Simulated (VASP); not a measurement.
# LaB6: structure and properties in VASP, part 4 of 7

What structure does LaB6 take at this level, and what are its properties? The start is a cell from a database of measured crystal structures.

VASP 6.6.1; PBE with rVV10; plane waves and PAW (La, B).

Still holding for the runs below: This run has no spin polarisation. Its electron count is odd, so without a moment it is a metal by construction.

So far. Step 4 (Bands along the symmetry lines (PBE + rVV10)): There is no gap at this level. Step 5 (Total and projected DOS (PBE + rVV10)): The finer mesh and the other smearing move the Fermi level by -0.04 eV from the 6×6×6 run, a small shift, which tests the Fermi level alone. Of the states within 0.3 eV of the Fermi level, the largest shares in the PAW spheres are B p 21 %, La f 20 % and La d 14 %. The rest lies in smaller channels or between the spheres.

### Step 6. Volume scan with PBE + rVV10

An equation of state needs energies on both sides of the minimum, all on one mesh and cutoff.

The input, INCAR:

```
SYSTEM = LaB6
PREC = Accurate
ENCUT = 420
EDIFF = 1E-06
NELM = 100
ISMEAR = -1
SIGMA = 0.05
LREAL = .FALSE.
ALGO = Normal
GGA = PE
LUSE_VDW = .TRUE.
IVDW_NL = 2
BPARAM = 10
CPARAM = 0.0093
LASPH = .TRUE.
NBANDS = 21
LORBIT = 11
LWAVE = .FALSE.
LCHARG = .FALSE.
KPAR = 2
ISIF = 2
```

The input, POSCAR:

```
LaB6
1.0
    4.0626622204      0.0000000000      0.0000000000
    0.0000000000      4.0626622204      0.0000000000
    0.0000000000      0.0000000000      4.0626622204
La B
1 6
Direct
    0.0000000000      0.0000000000      0.0000000000
    0.5000000000      0.5000000000      0.8004891028
    0.5000000000      0.5000000000      0.1995108972
    0.5000000000      0.8004891028      0.5000000000
    0.8004891028      0.5000000000      0.5000000000
    0.5000000000      0.1995108972      0.5000000000
    0.1995108972      0.5000000000      0.5000000000
```

The input, KPOINTS:

```
Automatic mesh
0
Gamma
6 6 6
0 0 0
```

Potentials, in the order of the species: La and B (PBE family, release 64).

Started as:

```sh
mpirun -np 2 vasp_std
```

The log of the run:

```text
[... set-up lines as in an earlier step ...]
 entering main loop
       N       E                     dE             d eps       ncg     rms          rms(c)
Total rVV10 correction in eV:      0.2764682    30.3005447
Total rVV10 correction in eV:      0.2764682    30.3005447
DAV:   1     0.208581595621E+03    0.20858E+03   -0.97492E+03   864   0.150E+03
DAV:   2    -0.225131951948E+02   -0.23109E+03   -0.20974E+03  1037   0.294E+02
DAV:   3    -0.523572670523E+02   -0.29844E+02   -0.27439E+02  1243   0.140E+02
DAV:   4    -0.534175364140E+02   -0.10603E+01   -0.10472E+01  1510   0.234E+01
DAV:   5    -0.534720045540E+02   -0.54468E-01   -0.54327E-01  1385   0.380E+00    0.975E+00
Total rVV10 correction in eV:      0.3167369    30.3005449
Total rVV10 correction in eV:      0.3167369    30.3005449
DAV:   6    -0.488488875407E+02    0.46231E+01   -0.11055E+01  1266   0.193E+01    0.504E+00
Total rVV10 correction in eV:      0.3485710    30.3005449
Total rVV10 correction in eV:      0.3485710    30.3005449
DAV:   7    -0.485498485798E+02    0.29904E+00   -0.54403E+00  1438   0.126E+01    0.208E+00
Total rVV10 correction in eV:      0.3502829    30.3005449
Total rVV10 correction in eV:      0.3502829    30.3005449
DAV:   8    -0.486639597945E+02   -0.11411E+00   -0.25448E+00  1412   0.153E+01    0.158E+00
Total rVV10 correction in eV:      0.3571108    30.3005449
Total rVV10 correction in eV:      0.3571108    30.3005449
DAV:   9    -0.485203257780E+02    0.14363E+00   -0.36592E-01  1412   0.479E+00    0.738E-01
Total rVV10 correction in eV:      0.3587357    30.3005449
Total rVV10 correction in eV:      0.3587357    30.3005449
DAV:  10    -0.484951606771E+02    0.25165E-01   -0.22628E-01  1433   0.389E+00    0.131E-01
Total rVV10 correction in eV:      0.3594778    30.3005449
Total rVV10 correction in eV:      0.3594778    30.3005449
DAV:  11    -0.484970945768E+02   -0.19339E-02   -0.13878E-02  1401   0.713E-01    0.166E-01
Total rVV10 correction in eV:      0.3595047    30.3005449
Total rVV10 correction in eV:      0.3595047    30.3005449
DAV:  12    -0.484960593133E+02    0.10353E-02   -0.28048E-03  1477   0.510E-01    0.730E-02
Total rVV10 correction in eV:      0.3594121    30.3005449
Total rVV10 correction in eV:      0.3594121    30.3005449
DAV:  13    -0.484958247528E+02    0.23456E-03   -0.20574E-03  1414   0.360E-01    0.982E-03
Total rVV10 correction in eV:      0.3594678    30.3005449
Total rVV10 correction in eV:      0.3594678    30.3005449
DAV:  14    -0.484958278534E+02   -0.31006E-05   -0.10878E-04  1398   0.808E-02    0.547E-03
Total rVV10 correction in eV:      0.3594729    30.3005449
Total rVV10 correction in eV:      0.3594729    30.3005449
DAV:  15    -0.484958276867E+02    0.16672E-06   -0.31182E-06  1042   0.118E-02
Total rVV10 correction in eV:      0.3594733    30.3005449
Total rVV10 correction in eV:      0.3594733    30.3005449
Total rVV10 correction in eV:      0.3594727    30.3005449
Total rVV10 correction in eV:      0.3594727    30.3005449
   1 F= -.48495828E+02 E0= -.48491607E+02  d E =-.844179E-02
```

The job ended after 49 s (2 MPI ranks of AMD EPYC 7R43, shared host; peak memory 0.47 GiB; 96 s of CPU time).

Parts of OUTCAR (step 6):

```text
   ENCUT  =  420.0 eV  30.87 Ry    5.56 a.u.   6.79  6.79  6.79*2*pi/ulx,y,z

   NELECT =      29.0000    total number of electrons

 E-fermi :   9.2127

 k-point     1 :       0.0000    0.0000    0.0000
  band No.  band energies     occupation
    ...
     10       2.0826      2.00000
     11       2.0826      2.00000
     12       7.2677      2.00000
     13       7.2677      2.00000
     14       7.2677      2.00000
     15       9.4090      0.03868
     16       9.4090      0.03868
     17       9.4090      0.03868
     18      10.8317      0.00000
     19      10.8317      0.00000
    ...

  Total        5.2656842      5.2656842      5.2656842      0.0000000      0.0000000      0.0000000
  in kB      125.8152387    125.8152387    125.8152387      0.0000000      0.0000000      0.0000000
  external PRESSURE =     125.8152387 kB  Pullay stress =       0.0000000 kB

 POSITION                                       TOTAL-FORCE (eV/Angst)
 -----------------------------------------------------------------------------------
      0.00000      0.00000      0.00000         0.000000     -0.000000      0.000000
      2.03133      2.03133      3.25212         0.000000     -0.000000      0.242838
      2.03133      2.03133      0.81055        -0.000000     -0.000000     -0.242838
      2.03133      3.25212      2.03133         0.000000      0.242838      0.000000
      3.25212      2.03133      2.03133         0.242838     -0.000000     -0.000000
      2.03133      0.81055      2.03133         0.000000     -0.242838     -0.000000
      0.81055      2.03133      2.03133        -0.242838     -0.000000      0.000000
 -----------------------------------------------------------------------------------
    total drift:                                0.000000      0.000000      0.000000

  FREE ENERGIE OF THE ION-ELECTRON SYSTEM (eV)
  ---------------------------------------------------
  free  energy   TOTEN  =       -48.4958276867 eV

  energy  without entropy=      -48.4873858979  energy(sigma->0) =      -48.49160679

[... 4 parts as in an earlier step ...]

[... 12 further parts left out ...]
```

The scan keeps the cell's shape and the fractional positions fixed.

This step gave:

```
bands                   : 21
irreducible k-points    : 20
free energy (TOTEN)     : -48.50 eV
energy at zero smearing : -48.49 eV
Fermi energy            : 9.213 eV
pressure                : 12.58 GPa
```

Force by atom:

| atom | x (eV/Å) | y (eV/Å) | z (eV/Å) | size |
| --- | --- | --- | --- | --- |
| La1 | 0.000 | 0.000 | 0.000 | 0.000 |
| B2 | 0.000 | 0.000 | 0.243 | 0.243 |
| B3 | 0.000 | 0.000 | -0.243 | 0.243 |
| B4 | 0.000 | 0.243 | 0.000 | 0.243 |
| B5 | 0.243 | 0.000 | 0.000 | 0.243 |
| B6 | 0.000 | -0.243 | 0.000 | 0.243 |
| B7 | -0.243 | 0.000 | 0.000 | 0.243 |

The pressure here is 12.58 GPa.

### Step 7. Volume scan with PBE + rVV10 (run 2)

INCAR is that of step 6.

Edit POSCAR of step 6 so:

```diff
@@ -2,5 +2,5 @@
 1.0
-    4.0626622204      0.0000000000      0.0000000000
-    0.0000000000      4.0626622204      0.0000000000
-    0.0000000000      0.0000000000      4.0626622204
+    4.0912734604      0.0000000000      0.0000000000
+    0.0000000000      4.0912734604      0.0000000000
+    0.0000000000      0.0000000000      4.0912734604
 La B
```

KPOINTS is that of step 6.

Started as:

```sh
mpirun -np 2 vasp_std
```

The log of the run:

```text
[... set-up lines as in an earlier step ...]
 entering main loop
       N       E                     dE             d eps       ncg     rms          rms(c)
Total rVV10 correction in eV:      0.2837595    30.3005447
Total rVV10 correction in eV:      0.2837595    30.3005447
DAV:   1     0.199119504096E+03    0.19912E+03   -0.10060E+04   872   0.152E+03
DAV:   2    -0.230718030112E+02   -0.22219E+03   -0.20238E+03  1053   0.283E+02
DAV:   3    -0.522340980686E+02   -0.29162E+02   -0.26525E+02  1248   0.130E+02
DAV:   4    -0.533476223782E+02   -0.11135E+01   -0.11067E+01  1565   0.230E+01
DAV:   5    -0.533829513786E+02   -0.35329E-01   -0.35245E-01  1274   0.322E+00    0.953E+00
Total rVV10 correction in eV:      0.3239543    30.3005448
Total rVV10 correction in eV:      0.3239543    30.3005448
DAV:   6    -0.489249994126E+02    0.44580E+01   -0.10723E+01  1245   0.187E+01    0.490E+00
Total rVV10 correction in eV:      0.3557502    30.3005449
Total rVV10 correction in eV:      0.3557502    30.3005449
DAV:   7    -0.486386358286E+02    0.28636E+00   -0.52847E+00  1438   0.122E+01    0.202E+00
Total rVV10 correction in eV:      0.3574564    30.3005449
Total rVV10 correction in eV:      0.3574564    30.3005449
DAV:   8    -0.487738940525E+02   -0.13526E+00   -0.26217E+00  1438   0.153E+01    0.160E+00
Total rVV10 correction in eV:      0.3640451    30.3005449
Total rVV10 correction in eV:      0.3640451    30.3005449
DAV:   9    -0.486122495125E+02    0.16164E+00   -0.41592E-01  1401   0.506E+00    0.744E-01
Total rVV10 correction in eV:      0.3657258    30.3005449
Total rVV10 correction in eV:      0.3657258    30.3005449
DAV:  10    -0.485878431311E+02    0.24406E-01   -0.26516E-01  1467   0.415E+00    0.174E-01
Total rVV10 correction in eV:      0.3665388    30.3005449
Total rVV10 correction in eV:      0.3665388    30.3005449
DAV:  11    -0.485890564294E+02   -0.12133E-02   -0.13622E-02  1297   0.797E-01    0.167E-01
Total rVV10 correction in eV:      0.3665760    30.3005449
Total rVV10 correction in eV:      0.3665760    30.3005449
DAV:  12    -0.485881275679E+02    0.92886E-03   -0.20562E-03  1507   0.418E-01    0.864E-02
Total rVV10 correction in eV:      0.3665040    30.3005449
Total rVV10 correction in eV:      0.3665040    30.3005449
DAV:  13    -0.485877537596E+02    0.37381E-03   -0.25799E-03  1459   0.420E-01    0.110E-02
Total rVV10 correction in eV:      0.3665357    30.3005449
Total rVV10 correction in eV:      0.3665357    30.3005449
DAV:  14    -0.485877626252E+02   -0.88656E-05   -0.11300E-04  1363   0.866E-02    0.403E-03
Total rVV10 correction in eV:      0.3665576    30.3005449
Total rVV10 correction in eV:      0.3665576    30.3005449
DAV:  15    -0.485877631755E+02   -0.55029E-06   -0.51863E-06  1364   0.223E-02
Total rVV10 correction in eV:      0.3665505    30.3005449
Total rVV10 correction in eV:      0.3665505    30.3005449
Total rVV10 correction in eV:      0.3665579    30.3005449
Total rVV10 correction in eV:      0.3665579    30.3005449
   1 F= -.48587763E+02 E0= -.48583405E+02  d E =-.871721E-02
```

It took 50 s on 2 MPI ranks; peak memory 0.46 GiB; 97 s of CPU time.

OUTCAR, selected parts (step 7):

```text
   ENCUT  =  420.0 eV  30.87 Ry    5.56 a.u.   6.84  6.84  6.84*2*pi/ulx,y,z

   NELECT =      29.0000    total number of electrons

 E-fermi :   9.0095

 k-point     1 :       0.0000    0.0000    0.0000
  band No.  band energies     occupation
    ...
     10       1.9268      2.00000
     11       1.9268      2.00000
     12       7.0913      2.00000
     13       7.0913      2.00000
     14       7.0913      2.00000
     15       9.2075      0.03740
     16       9.2075      0.03740
     17       9.2075      0.03740
     18      10.5826      0.00000
     19      10.5826      0.00000
    ...

  Total        3.4341549      3.4341549      3.4341549     -0.0000000     -0.0000000      0.0000000
  in kB       80.3442756     80.3442756     80.3442756     -0.0000000     -0.0000000      0.0000000
  external PRESSURE =      80.3442756 kB  Pullay stress =       0.0000000 kB

 POSITION                                       TOTAL-FORCE (eV/Angst)
 -----------------------------------------------------------------------------------
      0.00000      0.00000      0.00000         0.000000     -0.000000      0.000000
      2.04564      2.04564      3.27502         0.000000     -0.000000      0.158957
      2.04564      2.04564      0.81625        -0.000000     -0.000000     -0.158957
      2.04564      3.27502      2.04564         0.000000      0.158957      0.000000
      3.27502      2.04564      2.04564         0.158957     -0.000000      0.000000
      2.04564      0.81625      2.04564         0.000000     -0.158957      0.000000
      0.81625      2.04564      2.04564        -0.158957     -0.000000      0.000000
 -----------------------------------------------------------------------------------
    total drift:                                0.000000      0.000000      0.000000

  FREE ENERGIE OF THE ION-ELECTRON SYSTEM (eV)
  ---------------------------------------------------
  free  energy   TOTEN  =       -48.5877631755 eV

  energy  without entropy=      -48.5790459612  energy(sigma->0) =      -48.58340457

[... 4 parts as in an earlier step ...]

[... 12 further parts left out ...]
```

This step gave:

```
free energy (TOTEN)     : -48.59 eV
energy at zero smearing : -48.58 eV
Fermi energy            : 9.009 eV
pressure                : 8.034 GPa
```

Force by atom:

| atom | x (eV/Å) | y (eV/Å) | z (eV/Å) | size |
| --- | --- | --- | --- | --- |
| La1 | 0.000 | 0.000 | 0.000 | 0.000 |
| B2 | 0.000 | 0.000 | 0.159 | 0.159 |
| B3 | 0.000 | 0.000 | -0.159 | 0.159 |
| B4 | 0.000 | 0.159 | 0.000 | 0.159 |
| B5 | 0.159 | 0.000 | 0.000 | 0.159 |
| B6 | 0.000 | -0.159 | 0.000 | 0.159 |
| B7 | -0.159 | 0.000 | 0.000 | 0.159 |

The pressure falls from 12.58 to 8.03 GPa.

The run ends at a pressure of 8.03 GPa, with forces up to 0.16 eV/Å.

### Step 8. Volume scan with PBE + rVV10 (run 3)

INCAR is that of step 7.

Edit POSCAR of step 7 so:

```diff
@@ -2,5 +2,5 @@
 1.0
-    4.0912734604      0.0000000000      0.0000000000
-    0.0000000000      4.0912734604      0.0000000000
-    0.0000000000      0.0000000000      4.0912734604
+    4.1194900310      0.0000000000      0.0000000000
+    0.0000000000      4.1194900310      0.0000000000
+    0.0000000000      0.0000000000      4.1194900310
 La B
```

KPOINTS is that of step 7.

Started as:

```sh
mpirun -np 2 vasp_std
```

The log of the run:

```text
[... set-up lines as in an earlier step ...]
 entering main loop
       N       E                     dE             d eps       ncg     rms          rms(c)
Total rVV10 correction in eV:      0.2909671    30.3005447
Total rVV10 correction in eV:      0.2909671    30.3005447
DAV:   1     0.198751192435E+03    0.19875E+03   -0.99394E+03   896   0.150E+03
DAV:   2    -0.232954326736E+02   -0.22205E+03   -0.20303E+03  1064   0.278E+02
DAV:   3    -0.520260809632E+02   -0.28731E+02   -0.26913E+02  1200   0.137E+02
DAV:   4    -0.532241792128E+02   -0.11981E+01   -0.11859E+01  1564   0.230E+01
DAV:   5    -0.532643106632E+02   -0.40131E-01   -0.40044E-01  1266   0.343E+00    0.932E+00
Total rVV10 correction in eV:      0.3310787    30.3005448
Total rVV10 correction in eV:      0.3310787    30.3005448
DAV:   6    -0.489719408281E+02    0.42924E+01   -0.10452E+01  1269   0.182E+01    0.476E+00
Total rVV10 correction in eV:      0.3627152    30.3005448
Total rVV10 correction in eV:      0.3627152    30.3005448
DAV:   7    -0.486848871360E+02    0.28705E+00   -0.49120E+00  1427   0.116E+01    0.197E+00
[...]
Total rVV10 correction in eV:      0.3735475    30.3005448
Total rVV10 correction in eV:      0.3735475    30.3005448
DAV:  11    -0.486423623136E+02   -0.96510E-03   -0.12737E-02  1302   0.796E-01    0.162E-01
Total rVV10 correction in eV:      0.3735691    30.3005448
Total rVV10 correction in eV:      0.3735691    30.3005448
DAV:  12    -0.486415153580E+02    0.84696E-03   -0.18538E-03  1547   0.373E-01    0.856E-02
Total rVV10 correction in eV:      0.3734888    30.3005448
Total rVV10 correction in eV:      0.3734888    30.3005448
DAV:  13    -0.486411251319E+02    0.39023E-03   -0.25611E-03  1451   0.415E-01    0.112E-02
Total rVV10 correction in eV:      0.3735056    30.3005448
Total rVV10 correction in eV:      0.3735056    30.3005448
DAV:  14    -0.486411352982E+02   -0.10166E-04   -0.10927E-04  1342   0.830E-02    0.366E-03
Total rVV10 correction in eV:      0.3735323    30.3005448
Total rVV10 correction in eV:      0.3735323    30.3005448
DAV:  15    -0.486411360907E+02   -0.79253E-06   -0.55947E-06  1390   0.203E-02
Total rVV10 correction in eV:      0.3735324    30.3005448
Total rVV10 correction in eV:      0.3735324    30.3005448
Total rVV10 correction in eV:      0.3735329    30.3005448
Total rVV10 correction in eV:      0.3735329    30.3005448
   1 F= -.48641136E+02 E0= -.48636643E+02  d E =-.898641E-02
```

Elapsed: 51 s, on 2 MPI ranks; peak memory 0.47 GiB.

Parts of OUTCAR (step 8):

```text
  Total        1.7024041      1.7024041      1.7024041      0.0000000     -0.0000000      0.0000000
  in kB       39.0160119     39.0160119     39.0160119      0.0000000     -0.0000000      0.0000000
  external PRESSURE =      39.0160119 kB  Pullay stress =       0.0000000 kB

 POSITION                                       TOTAL-FORCE (eV/Angst)
 -----------------------------------------------------------------------------------
      0.00000      0.00000      0.00000        -0.000000      0.000000      0.000000
      2.05975      2.05975      3.29761        -0.000000      0.000000      0.079691
      2.05975      2.05975      0.82188        -0.000000     -0.000000     -0.079691
      2.05975      3.29761      2.05975        -0.000000      0.079691      0.000000
      3.29761      2.05975      2.05975         0.079691      0.000000      0.000000
      2.05975      0.82188      2.05975        -0.000000     -0.079691      0.000000
      0.82188      2.05975      2.05975        -0.079691     -0.000000      0.000000
 -----------------------------------------------------------------------------------
    total drift:                                0.000000      0.000000      0.000000

  FREE ENERGIE OF THE ION-ELECTRON SYSTEM (eV)
  ---------------------------------------------------
  free  energy   TOTEN  =       -48.6411360907 eV

  energy  without entropy=      -48.6321496834  energy(sigma->0) =      -48.63664289

[... 1 part as in an earlier step ...]

[... 2 further parts left out ...]
[key lines of the parts left out:]
E-fermi :   8.8130
```

The pressure falls from 8.03 to 3.90 GPa.

The run ends at a pressure of 3.90 GPa, with forces up to 0.080 eV/Å.

[end of part 4 of 7]

[Lines on the potential files, build, host, timing and source positions are cut from VASP's logs without a mark.]

[Logs are printed without paths, hosts, clocks, repeated set-up lines and the standing remarks that a program may print on its own settings, such as how far it seeks lower states.]

[Hosts, paths, dates, database ids (printed as entryN), source tags and the programs' standing remarks are cut or masked in the printed files.]

[A measured line is paired with the nearest computed mode of its activity, which favours agreement.]

[In band tables of VASP the shares of atoms and orbitals are scaled to a sum of 1 inside the atoms' spheres.]
